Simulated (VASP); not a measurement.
# In3Bi (Pm-3m) in VASP: further runs, part 2 of 2

VASP 6.6.1. Earlier steps stand in the parts before.

## Step 3: Single point, LDA

This run uses another cell than the first one, of 26.77 Å³/atom.

File INCAR:

```
  PREC = Accurate
  ENCUT = 520
  EDIFF = 1E-7
  ISMEAR = -1
  SIGMA = 0.1
  LREAL = F
  LASPH = T
  NELM = 80
  ALGO = Normal
  ISIF = 2
  LWAVE = F
  LCHARG = F
  GGA = CA
  NBANDS = 35
```

File KPOINTS:

```
regular mesh
0
Gamma
  5 5 5
```

File POSCAR:

```
In3Bi
1.0
    4.7488330208      0.0000000000      0.0000000000
    0.0000000000      4.7488330208      0.0000000000
    0.0000000000      0.0000000000      4.7488330208
In Bi
3 1
Direct
    0.0000000000      0.5000000000      0.5000000000
    0.5000000000      0.0000000000      0.5000000000
    0.5000000000      0.5000000000      0.0000000000
    0.0000000000      0.0000000000      0.0000000000
```

Potentials or basis: VASP PAW LDA potentials, release 64 (In_d, Bi_d).

Command:

```console
$ cat potpaw_LDA.64/In_d/POTCAR potpaw_LDA.64/Bi_d/POTCAR > POTCAR
$ mpirun -np 1 vasp_std > vasp.out
```

Run time: 38 s. Hardware: 1 thread of Intel Xeon 8259CL, shared host; peak memory 0.18 GiB.

It converged, with:

* Free energy: -14.0612 eV
* Pressure: 0.0 GPa
* Band gap on the k mesh: zero (bands 27 and 28 overlap by 2.31 eV)

Levels at points of the mesh, in eV from the Fermi level:
```
           k point  band 24  band 25  band 26  band 27  band 28  band 29  band 30  band 31
(0.00, 0.00, 0.00)    -3.15    -3.15    -2.46    -2.46     2.41     2.41     2.41     3.61
```

Caveat: spin-orbit coupling is left out, which moves the levels of the heavy elements.

## Step 4: Single point, PBEsol

This run uses another cell than the first one, of 27.69 Å³/atom.

File INCAR:

```
SYSTEM = In3Bi
PREC = Accurate ; ENCUT = 520
EDIFF = 1E-6 ; ISMEAR = -1
SIGMA = 0.1 ; LREAL = .FALSE.
LASPH = .TRUE. ; NELM = 100
ALGO = Normal ; ISIF = 2
LWAVE = .FALSE. ; LCHARG = .FALSE.
GGA = PS ; NBANDS = 35
```

File KPOINTS:

```
regular mesh
0
G
  5 5 5
  0 0 0
```

File POSCAR:

```
In3Bi
1.0
    4.8025092461      0.0000000000      0.0000000000
    0.0000000000      4.8025092461      0.0000000000
    0.0000000000      0.0000000000      4.8025092461
In Bi
3 1
Direct
    0.0000000000      0.5000000000      0.5000000000
    0.5000000000      0.0000000000      0.5000000000
    0.5000000000      0.5000000000      0.0000000000
    0.0000000000      0.0000000000      0.0000000000
```

Potentials or basis: VASP PAW PBE potentials, release 64 (In_d, Bi_d).

Command:

```console
$ cat potpaw_PBE.64/In_d/POTCAR potpaw_PBE.64/Bi_d/POTCAR > POTCAR
$ mpirun -np 1 vasp_std > vasp.out
```

OUTCAR:

```text
SYSTEM = In3Bi
   PREC = Accurate
   ENCUT = 520
   EDIFF = 1E-6
   ISMEAR = -1
   LREAL = .FALSE.
   LASPH = .TRUE.
   NELM = 100
   ISIF = 2
   GGA = PS

 ion  position               nearest neighbor table
   1  0.000  0.500  0.500-   2 3.40   3 3.40   4 3.40   3 3.40   4 3.40   2 3.40   4 3.40   4 3.40
                             2 3.40   3 3.40   3 3.40   2 3.40
   2  0.500  0.000  0.500-   1 3.40   3 3.40   4 3.40   3 3.40   4 3.40   1 3.40   3 3.40   3 3.40
                             1 3.40   4 3.40   4 3.40   1 3.40
   3  0.500  0.500  0.000-   1 3.40   2 3.40   4 3.40   1 3.40   2 3.40   2 3.40   4 3.40   2 3.40
                             1 3.40   4 3.40   1 3.40   4 3.40
   4  0.000  0.000  0.000-   1 3.40   2 3.40   3 3.40   1 3.40   2 3.40   1 3.40   3 3.40   1 3.40
                             2 3.40   3 3.40   2 3.40   3 3.40

  LATTYP: Found a simple cubic cell.
 ALAT       =     4.8025092461

  Lattice vectors:

 A1 = (   4.8025092461,   0.0000000000,   0.0000000000)
 A2 = (   0.0000000000,   4.8025092461,   0.0000000000)
 A3 = (   0.0000000000,   0.0000000000,   4.8025092461)

Analysis of symmetry for initial positions (statically):
[... 162 lines left out ...]
 E-fermi :   7.3872     XC(G=0): -10.3538

 val. band max:        7.3545962637   @ k =   0.4000   0.4000   0.2000
 cond. band min:       7.4156562940   @ k =   0.4000   0.2000   0.2000
 fundamental gap:      0.0610600304
 Fermi energy:         7.3871592590

 k-point     1 :       0.0000    0.0000    0.0000
  band No.  band energies     occupation
      1     -15.3513      2.00000
      2     -15.3513      2.00000
      3     -15.3502      2.00000
      4     -15.3502      2.00000
      5     -15.3502      2.00000
      6      -7.2863      2.00000
[... 369 lines left out ...]
     34      14.2957      0.00000
     35      15.0002      0.00000

------------------------ aborting loop because EDIFF is reached ----------------------------------------

  FORCE on cell =-STRESS in cart. coord.  units (eV):
  Direction    XX          YY          ZZ          XY          YZ          ZX
  --------------------------------------------------------------------------------------
  -------------------------------------------------------------------------------------
  Total       -0.0296669     -0.0296669     -0.0296669      0.0000000      0.0000000      0.0000000
  in kB       -0.4291190     -0.4291190     -0.4291190      0.0000000      0.0000000      0.0000000
  external PRESSURE =      -0.4291190 kB  Pullay stress =       0.0000000 kB

 VOLUME and BASIS-vectors are now :
 -----------------------------------------------------------------------------
  energy-cutoff  :      520.00
  volume of cell :      110.77
      direct lattice vectors                 reciprocal lattice vectors
     4.802509246  0.000000000  0.000000000     0.208224482  0.000000000  0.000000000
     0.000000000  4.802509246  0.000000000     0.000000000  0.208224482  0.000000000
     0.000000000  0.000000000  4.802509246     0.000000000  0.000000000  0.208224482

 POSITION                                       TOTAL-FORCE (eV/Angst)
 -----------------------------------------------------------------------------------
      0.00000      2.40125      2.40125         0.000000      0.000000      0.000000
      2.40125      0.00000      2.40125         0.000000      0.000000      0.000000
      2.40125      2.40125      0.00000         0.000000      0.000000      0.000000
      0.00000      0.00000      0.00000         0.000000      0.000000      0.000000
 -----------------------------------------------------------------------------------
    total drift:                                0.000000      0.000000      0.000000

  FREE ENERGIE OF THE ION-ELECTRON SYSTEM (eV)
  ---------------------------------------------------
  free  energy   TOTEN  =       -13.1427985512 eV

  energy  without entropy=      -13.0318515813  energy(sigma->0) =      -13.08732507
```

Run time: 35 s. Hardware: 1 thread of Intel Xeon 8259CL, shared host; peak memory 0.21 GiB.

What came out:

| Property | Result |
| --- | --- |
| Free energy | -13.1428 eV |
| Pressure | 0.0 GPa |
| Band gap on the k mesh | zero (bands 27 and 28 overlap by 2.23 eV) |

Levels at points of the mesh, in eV from the Fermi level:
| k point | band 24 | band 25 | band 26 | band 27 | band 28 | band 29 | band 30 | band 31 |
| --- | --- | --- | --- | --- | --- | --- | --- | --- |
| (0.00, 0.00, 0.00) | -3.03 | -3.03 | -2.44 | -2.44 | 2.38 | 2.38 | 2.38 | 3.60 |

Caveat: the PAW data sets were made with another functional, which shifts forces and pressure a little; spin-orbit coupling is left out, which moves the levels of the heavy elements.

## Step 5: Overview

```tsv
level	potentials or basis	cell	gap on the mesh (eV)	pressure (GPa)
PBEsol+D3(BJ)	VASP PAW PBE potentials, release 64 (In_d, Bi_d)	a = 4.716 Å, 4 atoms	none	-0.1
LDA	VASP PAW LDA potentials, release 64 (In_d, Bi_d)	a = 4.749 Å, 4 atoms	none	0.0
PBEsol	VASP PAW PBE potentials, release 64 (In_d, Bi_d)	a = 4.803 Å, 4 atoms	none	0.0
```

Alike in all rows: task single point; no spin polarisation; k mesh 5 × 5 × 5; cutoff (eV) 520; smearing fermi-dirac 0.1 eV.

Caveats: spin-orbit coupling is left out, which moves the levels of the heavy elements; the PAW data sets were made with another functional, which shifts forces and pressure a little (at least some runs).

Absolute energies hang on the potentials; compare differences alone.
